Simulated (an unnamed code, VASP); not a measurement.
# SnSe: VASP beside the unnamed code

One calculation is typed for both programs; each brings its own data sets. How far apart do they land? The structure shown is the end of the unnamed-code relaxation below.

Calculated with the unnamed code; plane waves, with VASP 6.6.1 beside it; PBE with D3(BJ).

## (1) Starting point

Symmetry: Pnma, No. 62, orthorhombic system. The conventional cell has a = 11.416 Å, b = 4.157 Å, c = 4.310 Å, α = 90.00°, β = 90.00°, γ = 90.00°. Nearest to Sn lie 5 Se at 2.75 to 3.20 Å. Nearest to Se lie 5 Sn at 2.75 to 3.20 Å. Farther neighbours and most contacts between anions are not listed.

## (2) the unnamed code: relaxation, PBE with D3(BJ)

The unnamed code runs on its PAW soft_1 files.

This run makes the geometry at which the two programs are then compared.

Contents of input.yaml:

```yaml
crystal:
  lattice:
    - [11.5118430435, 0.0, 0.0]
    - [0.0, 4.1732449005, 0.0]
    - [0.0, 0.0, 4.3714608798]
  atoms:
    - { symbol: Sn, position: [0.1185930099, 0.25, 0.092559792] }
    - { symbol: Sn, position: [0.3814069901, 0.75, 0.592559792] }
    - { symbol: Sn, position: [0.6185930099, 0.25, 0.407440208] }
    - { symbol: Sn, position: [0.8814069901, 0.75, 0.907440208] }
    - { symbol: Se, position: [0.8572655259, 0.25, 0.477382392] }
    - { symbol: Se, position: [0.6427344741, 0.75, 0.977382392] }
    - { symbol: Se, position: [0.3572655259, 0.25, 0.022617608] }
    - { symbol: Se, position: [0.1427344741, 0.75, 0.522617608] }
kpoints:
  mp_grid: { grid: [3, 7, 6] }
scf:
  occupations: { method: fermi_dirac, width: 0.02 }
hamiltonian:
  xc: pbe
  pseudopotentials: { kind: paw, paw: { folder: soft_1 } }
  dispersion: d3bj
basis:
  ecutwfc: 600
output:
  forces: true
  stress: true
relax:
  f_tol: 0.005
  max_steps: 70
  cell: { stress_tol: 0.02, p_target: 1 }
```

Run with:

```bash
$ dft run input.yaml --threads 4 --pin off --max-ram 10240MiB --backend cpu --events-out ev --progress --plain --runs-dir out
```

Numbers of over 12 decimals in the logs are rounded to 6 here.

Log:

```text
Engine: dft, aarch64-unknown-linux-gnu
Pseudopotentials: kind: paw
Pseudopotential: Sn, paw, valence charge 14, recommended cutoff 420 eV (normal), soft_1/Sn.paw
Pseudopotential: Se, paw, valence charge 16, recommended cutoff 420 eV (normal), soft_1/Se.paw
Functional definition: PBE
  parameter kappa = 0.804
  parameter beta = 0.066725
  exchange = pbe_x(kappa = kappa, mu = beta*pi^2/3)
  correlation = pbe_c(beta = beta)
Crystal: 8 atoms, lattice volume = 210.013 Å³
Basis set: ecut = 600 eV, 6997 PW (Γ), exchange–correlation on 192×72×72 points (8 copies of the dense FFT grid, shifted against one another)
Bands: 72, of which v1, the nominal top of the filled ones, is band 60 counted from 1 (59 counted from 0)
Symmetry: 8 space group operations
Space group: Pnma (ITA 62), of the structure as read, at distance tolerance 5.9e-5 Å
k-points: 32 of 126
Non-local potential: Sn, projectors of the file, l = 0: 2, l = 1: 2, l = 2: 2, l = 3: 1
Non-local potential: Se, projectors of the file, l = 0: 2, l = 1: 2, l = 2: 3, l = 3: 1
PAW form: soft (Blöchl's): semilocal exchange-correlation on the pseudo side does not see the compensation charge
PAW one-centre angular grid: Sn, 590 points (default); XC on 64 Gauss nodes
PAW one-centre angular grid: Se, 590 points (default); XC on 64 Gauss nodes
Initial density: superposition of atomic densities (chi_scale 0.1, normalization cell, long waves kept (reshape's long-wave potential 0.02 eV rms))
Initial wavefunctions: pseudopotential atomic-orbital guess
Functional: x = pbe(κ = 0.804, μ = 0.219515), c = pbe(β = 0.066725)
SCF iter   1: F=—  HF=-45980.590641 eV  |F-HF|=—  |Δ(HF+E_count)|=         —  Δρ=2.93e-2  dr2=2.36e0  ethr=3.10e-3  ⟨swp⟩=6.3  Hψ=8584  notcnv=0  defer=1
preconditioner: auto → Resta (q_TF=auto, 2.485 Å⁻¹)  ε∞=2.8  [insulator: Δε(μ)=0.275 eV  Ē_g=17.169 eV  σ=0.020 eV  W_gap=1.00  n_scr=56 (ndim 8)  ℏωp=22.9 eV  f_vac=0.000  D(μ)=0.00/eV (n_scr^D=0)  ε∞_Penn≈2.8]
SCF iter   2: F=—  HF=-45979.986181 eV  |F-HF|=—  |Δ(HF+E_count)|=   6.04e-1  Δρ=1.38e-2  dr2=4.26e-1  ethr=1.97e-3  ⟨swp⟩=3.9  Hψ=4235  notcnv=0  defer=174
SCF iter   3: F=—  HF=-45979.870104 eV  |F-HF|=—  |Δ(HF+E_count)|=   1.16e-1  Δρ=3.10e-3  dr2=1.71e-2  ethr=3.55e-4  ⟨swp⟩=3.8  Hψ=4358  notcnv=0  defer=174
SCF iter   4: F=—  HF=-45979.871221 eV  |F-HF|=—  |Δ(HF+E_count)|=   1.12e-3  Δρ=7.63e-4  dr2=2.07e-3  ethr=1.43e-5  ⟨swp⟩=2.0  Hψ=4260  notcnv=0  defer=174
SCF iter   5: F=—  HF=-45979.871460 eV  |F-HF|=—  |Δ(HF+E_count)|=   2.40e-4  Δρ=2.64e-4  dr2=1.88e-4  ethr=1.73e-6  ⟨swp⟩=2.0  Hψ=4050  notcnv=0  defer=174
SCF iter   6: F=—  HF=-45979.871517 eV  |F-HF|=—  |Δ(HF+E_count)|=   5.66e-5  Δρ=6.52e-5  dr2=8.74e-6  ethr=1.56e-7  ⟨swp⟩=2.0  Hψ=4050  notcnv=0  defer=174
SCF iter   7: F=—  HF=-45979.871573 eV  |F-HF|=—  |Δ(HF+E_count)|=   5.59e-5  Δρ=1.55e-5  dr2=5.05e-7  ethr=7.29e-9  ⟨swp⟩=3.0  Hψ=3584  notcnv=0  defer=174
SCF iter   8: F=-45979.871573 eV  HF=-45979.871573 eV  |F-HF|=2.74e-8  |Δ(HF+E_count)|=   8.59e-7  Δρ=3.32e-6  dr2=2.64e-8  ethr=8.33e-11  ⟨swp⟩=5.1  Hψ=8684  notcnv=0
SCF 1 converged in 8 iterations: F = -45979.871573 eV  dr2 = 2.64e-8
  greatest PAW one-centre occupation: 1.000 electrons in one spin orbital (limit 2), on the Se atom at site 7 (counted from 0), in its partial waves of l = 2
relax step   1: F+E_penalty+E_count = -45979.87157341 eV  Δ(F+E_penalty+E_count) = +0.000e0 eV  max|allowed force component| = 1.863e-3 eV/Å  Δτ_max = 0.0000 Å  P = +0.006 GPa  Ω = 210.013 Å³  (8 SCF iters, dr2 threshold 1.00e-7 eV, accepted)
[...]
relax step   5: F+E_penalty+E_count = -45979.85448970 eV  Δ(F+E_penalty+E_count) = +1.006e-3 eV  max|allowed force component| = 9.373e-3 eV/Å  Δτ_max = 0.0255 Å  P = +0.998 GPa  Ω = 204.465 Å³  energy of the carried Pulay correction = +5.939e-5 eV  (6 SCF iters, dr2 threshold 1.90e-8 eV, accepted)
[...]
relax step   6: F+E_penalty+E_count = -45979.85504153 eV  Δ(F+E_penalty+E_count) = -5.518e-4 eV  max|allowed force component| = 1.381e-3 eV/Å  Δτ_max = 0.0039 Å  P = +0.995 GPa  Ω = 204.529 Å³  energy of the carried Pulay correction = +5.865e-5 eV  (6 SCF iters, dr2 threshold 5.49e-9 eV, accepted)
[...]
relax step   7: F+E_penalty+E_count = -45979.85498395 eV  Δ(F+E_penalty+E_count) = +5.758e-5 eV  max|allowed force component| = 1.376e-3 eV/Å  Δτ_max = 0.0000 Å  P = +0.995 GPa  Ω = 204.529 Å³  stress off target by 1.70e-2 GPa  SCF on the basis re-selected at this cell (its energy is not comparable with the rows above)  (9 SCF iters)
basis re-selected at this cell: Δ(F+E_penalty+E_count) = +5.758e-5 eV, ΔP = +0.000 GPa vs the last step (what re-selecting the basis moved, of the pressure what is left beyond the Pulay correction that the steps carried, after the strain that the cell walked since its last selection, with what the two solves' SCF thresholds leave and, on support functions, any second-order correction that the steps lacked; it is no m [...]
SCF converged after 9 iterations
Free energy (F): -45979.854984 eV
Harris-Foulkes:  -45979.854984 eV  (|F-HF|=0.00e0)
Internal energy: -45979.854984 eV  (E = F + TS)
E sigma→0 (E₀):  -45979.854984 eV
Entropy (-TS):   -0.000000 eV (-0.000 meV/atom)
Fermi energy:    9.758188 eV
--- Per-component energies (eV) ---
  E_band       = -1830.074511
  E_kinetic    = 1111.248060
  E_local      = -14411.503825  (includes V_loc(G=0)·N_el)
  E_nonlocal   = -836.155008
  E_hartree    = 7515.420937
  E_xc         = -845.474280
  E_vxc        = -683.964559  (∫ρ·V_xc dr)
  E_paw        = -25993.877583  (= ΣΔE_a)
  E_vpaw       = -2040.541214  (= ΣTr[D̂ρ^β])
  E_aug_tail   = 0.000160  (compensation charges beyond the density's cutoff)
  E_ewald      = -12516.486430
  E_disp       = -3.027015  (pairwise vdW)
  E_smearing   = -0.000000  (= −TS)
  E_closure    = -0.000000  (closes the sum)
  Σ components = -45979.854984   (vs F -45979.854984, Δ=0.00e0)
--- Forces (eV/Å), atoms counted from 1 ---
  atom   1  Sn     0.00079175     0.00000000     0.00137559
  atom   2  Sn    -0.00079175     0.00000000     0.00137559
  atom   3  Sn     0.00079175     0.00000000    -0.00137559
  atom   4  Sn    -0.00079175     0.00000000    -0.00137559
  atom   5  Se     0.00015369     0.00000000     0.00093992
  atom   6  Se    -0.00015369     0.00000000     0.00093992
  atom   7  Se     0.00015369     0.00000000    -0.00093992
  atom   8  Se    -0.00015369     0.00000000    -0.00093992
  max |Σ_I F_I| component: 3.25e-19 eV/Å
--- Stress (GPa, compression-positive) ---
        0.998817      -0.000000       0.000000
       -0.000000       1.002559       0.000000
        0.000000       0.000000       0.982993
  P = ⅓ Tr σ = 0.9948 GPa (9.948 kbar)
--- Relaxed structure (6 steps of the walk, 5 accepted, 1 SCFs on fresh bases) ---
  F+E_penalty+E_count = -45979.85498395 eV   max|allowed force component| = 1.376e-3 eV/Å   (the final SCF, on the basis selected at the relaxed cell)
  cell:  # Å, volume = 204.5287 Å³
    - [11.415504, 0.0, 0]
    - [0.0, 4.157100, -4.157836443618045e-18]
    - [0, -4.355320569781416e-18, 4.309914]
  atoms:
    - { symbol: Sn, position: [0.118080, 0.25, 0.082115] }
    - { symbol: Sn, position: [0.381920, 0.75, 0.582115] }
    - { symbol: Sn, position: [0.618080, 0.25, 0.417885] }
    - { symbol: Sn, position: [0.881920, 0.75, 0.917885] }
    - { symbol: Se, position: [0.858220, 0.25, 0.478730] }
    - { symbol: Se, position: [0.641780, 0.75, 0.978730] }
    - { symbol: Se, position: [0.358220, 0.25, 0.021270] }
    - { symbol: Se, position: [0.141780, 0.75, 0.521270] }
```

Together with a second run for the bands (not shown), it took 1.8 min on 4 threads of Arm Neoverse V1, shared host.

## (3) VASP: single point, PBE with D3(BJ), pair 1

The same cell, functional, mesh and smearing now go to VASP, with its own data sets.

Lines of VASP's logs that name or quote its potential files are left out.

Contents of INCAR:

```
SYSTEM = SnSe
PREC = Accurate
ENCUT = 500
EDIFF = 1E-06
NELM = 120
ISMEAR = -1
SIGMA = 0.02
LREAL = .FALSE.
ALGO = Normal
GGA = PE
IVDW = 12
NBANDS = 49
LORBIT = 11
LWAVE = .FALSE.
LCHARG = .FALSE.
ISIF = 2
LASPH = .TRUE.
GGA_COMPAT = .FALSE.
EFERMI = MIDGAP
KPAR = 2
```

Contents of POSCAR:

```
SnSe
1.0
   11.4155037924      0.0000000000      0.0000000000
    0.0000000000      4.1570999780      0.0000000000
    0.0000000000      0.0000000000      4.3099141548
Sn Se
4 4
Direct
    0.1180803259      0.2500000000      0.0821145890
    0.3819196741      0.7500000000      0.5821145890
    0.6180803259      0.2500000000      0.4178854110
    0.8819196741      0.7500000000      0.9178854110
    0.8582203850      0.2500000000      0.4787298727
    0.6417796150      0.7500000000      0.9787298727
    0.3582203850      0.2500000000      0.0212701273
    0.1417796150      0.7500000000      0.5212701273
```

Contents of KPOINTS:

```
Automatic mesh
0
Gamma
3 7 6
0 0 0
```

PAW data sets: Sn_d and Se (PBE family, release 64).

Run with:

```bash
$ mpirun -np 2 vasp_std
```

Log:

```text
[banner, memory and clock lines left out]
running    2 mpi-ranks, on    1 nodes
 distrk:  each k-point on    1 cores,    2 groups
 distr:  one band on    1 cores,    1 groups

 POSCAR found type information on POSCAR SnSe
 POSCAR found :  2 types and       8 ions
 LDA part: xc-table for (Slater+PW92), standard interpolation
 POSCAR, INCAR and KPOINTS ok, starting setup
 FFT: planning ... GRIDC
 FFT: planning ... GRID_SOFT
 FFT: planning ... GRID
 WAVECAR not read
 entering main loop
       N       E                     dE             d eps       ncg     rms          rms(c)
DAV:   1     0.876054575231E+03    0.87605E+03   -0.36076E+04  3345   0.209E+03
DAV:   2     0.118489983875E+03   -0.75756E+03   -0.73461E+03  3144   0.605E+02
DAV:   3    -0.234659449070E+02   -0.14196E+03   -0.13571E+03  3755   0.204E+02
DAV:   4    -0.330669611491E+02   -0.96010E+01   -0.94431E+01  3669   0.538E+01
DAV:   5    -0.333865127257E+02   -0.31955E+00   -0.31847E+00  3767   0.105E+01    0.659E+00
DAV:   6    -0.326970658132E+02    0.68945E+00   -0.12711E+00  4314   0.571E+00    0.411E+00
DAV:   7    -0.326912107049E+02    0.58551E-02   -0.58836E-01  4140   0.274E+00    0.147E+00
DAV:   8    -0.326868534617E+02    0.43572E-02   -0.69185E-02  4075   0.165E+00    0.331E-01
DAV:   9    -0.326869745653E+02   -0.12110E-03   -0.83872E-03  3992   0.606E-01    0.101E-01
DAV:  10    -0.326870450036E+02   -0.70438E-04   -0.81848E-04  3957   0.151E-01    0.563E-02
DAV:  11    -0.326871020689E+02   -0.57065E-04   -0.28440E-04  4175   0.974E-02    0.213E-02
DAV:  12    -0.326870870552E+02    0.15014E-04   -0.40648E-05  3974   0.354E-02    0.858E-03
DAV:  13    -0.326870871134E+02   -0.58209E-07   -0.66256E-06  3047   0.909E-03
   1 F= -.35713294E+02 E0= -.35713294E+02  d E =-.320610E-06
```

Parts of OUTCAR (step 3):

```text
ion  position               nearest neighbor table
   1  0.118  0.250  0.082-   7 2.75   8 2.82   8 2.82   8 3.20   8 3.20   4 3.48   4 3.48
   2  0.382  0.750  0.582-   8 2.75   7 2.82   7 2.82   7 3.20   7 3.20   3 3.48   3 3.48
   3  0.618  0.250  0.418-   5 2.75   6 2.82   6 2.82   6 3.20   6 3.20   2 3.48   2 3.48
   4  0.882  0.750  0.918-   6 2.75   5 2.82   5 2.82   5 3.20   5 3.20   1 3.48   1 3.48
   5  0.858  0.250  0.479-   3 2.75   4 2.82   4 2.82   4 3.20   4 3.20
   6  0.642  0.750  0.979-   4 2.75   3 2.82   3 2.82   3 3.20   3 3.20
   7  0.358  0.250  0.021-   1 2.75   2 2.82   2 2.82   2 3.20   2 3.20
   8  0.142  0.750  0.521-   2 2.75   1 2.82   1 2.82   1 3.20   1 3.20

  LATTYP: Found a simple orthorhombic cell.
 ALAT       =     4.1570999780
 B/A-ratio  =     1.0367598031
 C/A-ratio  =     2.7460257999

 Subroutine GETGRP returns: Found  8 space group operations
 (whereof  2 operations were pure point group operations)

The static configuration has the point symmetry S_2 .
 The point group associated with its full space group is D_2h.

 Found     32 irreducible k-points:

   k-points           NKPTS =     32   k-points in BZ     NKDIM =     32   number of bands    NBANDS=     49

   dimension x,y,z NGX =    84 NGY =   30 NGZ =   32
   dimension x,y,z NGXF=   168 NGYF=   60 NGZF=   64

   ENCUT  =  500.0 eV  36.75 Ry    6.06 a.u.  20.81  7.58  7.86*2*pi/ulx,y,z

   NELECT =      80.0000    total number of electrons

 k-points in reciprocal lattice and weights: Automatic mesh
   0.00000000  0.00000000  0.00000000       0.008
   0.33333333  0.00000000  0.00000000       0.016
   0.00000000  0.14285714  0.00000000       0.016
   0.33333333  0.14285714  0.00000000       0.032
   0.00000000  0.28571429  0.00000000       0.016
   0.33333333  0.28571429  0.00000000       0.032
   0.00000000  0.42857143  0.00000000       0.016
   0.33333333  0.42857143  0.00000000       0.032
   0.00000000  0.00000000  0.16666667       0.016
[...]
0.00000000  0.42857143  0.50000000       0.016
   0.33333333  0.42857143  0.50000000       0.032

 average (electrostatic) potential at core
       1-101.0529       2-101.0529       3-101.0529       4-101.0529       5 -52.2244
       6 -52.2244       7 -52.2244       8 -52.2244

 E-fermi :   6.2043

 k-point     1 :       0.0000    0.0000    0.0000
  band No.  band energies     occupation
    ...
     36       4.0406      2.00000
     37       4.2534      2.00000
     38       4.5470      2.00000
     39       5.2064      2.00000
     40       5.3290      2.00000
     41       6.4069      0.00008
     42       9.0640      0.00000
     43       9.1506      0.00000
     44       9.1930      0.00000
     45       9.4117      0.00000
    ...

 k-point     2 :       0.3333    0.0000    0.0000
  band No.  band energies     occupation
    ...
     36       3.7475      2.00000
     37       3.8663      2.00000
     38       4.1054      2.00000
     39       5.2890      2.00000
     40       5.3388      2.00000
     41       7.6949      0.00000
     42       8.7337      0.00000
     43       8.8260      0.00000
     44       9.2441      0.00000
     45       9.6190      0.00000
    ...

 k-point     3 :       0.0000    0.1429    0.0000
  band No.  band energies     occupation
    ...
     36       4.1174      2.00000
     37       4.3423      2.00000
     38       4.9679      2.00000
     39       5.2189      2.00000
     40       5.2244      2.00000
     41       6.5879      0.00000
     42       8.1276      0.00000
     43       9.0166      0.00000
     44       9.2086      0.00000
     45       9.3069      0.00000
    ...

 Edisp (eV)   -3.02621

  Total       1.34471     1.33053     1.30197     0.00000     0.00000     0.00000
  in kB      10.53382    10.42275    10.19902     0.00000     0.00000     0.00000
  external pressure =       10.39 kB  Pullay stress =        0.00 kB

  energy-cutoff  :      500.00
  volume of cell :      204.53
      direct lattice vectors                 reciprocal lattice vectors
    11.415503792  0.000000000  0.000000000     0.087600164  0.000000000  0.000000000
     0.000000000  4.157099978  0.000000000     0.000000000  0.240552309  0.000000000
     0.000000000  0.000000000  4.309914155     0.000000000  0.000000000  0.232023183

 POSITION                                       TOTAL-FORCE (eV/Angst)
 -----------------------------------------------------------------------------------
      1.34795      1.03927      0.35391        -0.013371     -0.000000     -0.008296
      4.35981      3.11782      2.50886         0.013371      0.000000     -0.008296
      7.05570      1.03927      1.80105        -0.013371     -0.000000      0.008296
     10.06756      3.11782      3.95601         0.013371      0.000000      0.008296
      9.79702      1.03927      2.06328         0.009775     -0.000000     -0.008241
      7.32624      3.11782      4.21824        -0.009775     -0.000000     -0.008241
      4.08927      1.03927      0.09167         0.009775     -0.000000      0.008241
      1.61849      3.11782      2.24663        -0.009775     -0.000000      0.008241
 -----------------------------------------------------------------------------------
    total drift:                                0.000000     -0.000000     -0.000000

  FREE ENERGIE OF THE ION-ELECTRON SYSTEM (eV)
  ---------------------------------------------------
  free  energy   TOTEN  =       -35.7132941613 eV

  energy  without entropy=      -35.7132938407  energy(sigma->0) =      -35.71329400

 total charge
# of ion       s       p       d       tot
------------------------------------------
    1        1.349   0.750  10.000  12.099
    2        1.349   0.750  10.000  12.099
    3        1.349   0.750  10.000  12.099
    4        1.349   0.750  10.000  12.099
    5        1.474   2.328   0.027   3.829
    6        1.474   2.328   0.027   3.829
    7        1.474   2.328   0.027   3.829
    8        1.474   2.328   0.027   3.829
--------------------------------------------------
tot         11.293  12.310  40.111  63.714

[... 3 further parts left out ...]
```

The run ends at a pressure of 1.04 GPa, with forces up to 0.016 eV/Å.

## (4) Differences

Known differences besides the potentials themselves: the data sets hold 120 valence electrons in the unnamed code (on its PAW soft_1 files) and 80 in VASP; the cutoff is 600 eV in the unnamed code and 500 eV in VASP; the unnamed code's pressure holds a Pulay correction, VASP's none. Total energies have different zeros and are not compared.

Compared:

```tsv
quantity	unnamed code	VASP	difference
pressure (GPa)	0.99	1.04	-0.04
gap on the k mesh (eV)	0.428	0.417	+0.011
```

The largest component of a force difference here is 14 meV/Å. A gap on the mesh is an upper bound, since the band edges may lie between its points.

## (5) the unnamed code: relaxation, PBE with D3(BJ)

This run makes the geometry at which the two programs are then compared. The cell compared in this pair holds 199.90 Å³, against 204.53 Å³ for the pair before.

The structure compared here is the end of the unnamed-code relaxation.

input.yaml: that of step 2 with these lines changed.

```diff
@@ -30,2 +30,2 @@
   max_steps: 70
-  cell: { stress_tol: 0.02, p_target: 1 }
+  cell: { stress_tol: 0.02, p_target: 2 }
```

Run with:

```bash
$ dft run input.yaml --threads 4 --pin off --max-ram 10240MiB --backend cpu --events-out ev --progress --plain --runs-dir out
```

Log:

```text
[...]
Crystal: 8 atoms, lattice volume = 210.013 Å³
Basis set: ecut = 600 eV, 6997 PW (Γ), exchange–correlation on 192×72×72 points (8 copies of the dense FFT grid, shifted against one another)
Bands: 72, of which v1, the nominal top of the filled ones, is band 60 counted from 1 (59 counted from 0)
Symmetry: 8 space group operations
[...]
k-points: 32 of 126
[...]
atoms:
    - { symbol: Sn, position: [0.117810, 0.25, 0.071318] }
    - { symbol: Sn, position: [0.382190, 0.750000, 0.571318] }
    - { symbol: Sn, position: [0.617810, 0.25, 0.428682] }
    - { symbol: Sn, position: [0.882190, 0.750000, 0.928682] }
    - { symbol: Se, position: [0.859037, 0.25, 0.480823] }
    - { symbol: Se, position: [0.640963, 0.750000, 0.980823] }
    - { symbol: Se, position: [0.359037, 0.25, 0.019177] }
    - { symbol: Se, position: [0.140963, 0.750000, 0.519177] }
[key lines of the parts left out:]
SCF converged after 9 iterations
Free energy (F): -45979.812022 eV
Fermi energy:    10.076839 eV
P = ⅓ Tr σ = 1.9947 GPa (19.947 kbar)
```

Together with a second run for the bands (not shown), it took 2.2 min on 4 threads of Arm Neoverse V1, shared host.

[end of part 1 of 2]

[Lines on the potential files, build, host, timing and source positions are cut from VASP's logs without a mark.]

[Logs are printed without paths, hosts, clocks, repeated set-up lines and the standing remarks that a program may print on its own settings, such as how far it seeks lower states.]

[Hosts, paths, dates, database ids (printed as entryN), source tags and the programs' standing remarks are cut or masked in the printed files.]

[VASP runs that did not converge can be left out without a line of their own.]
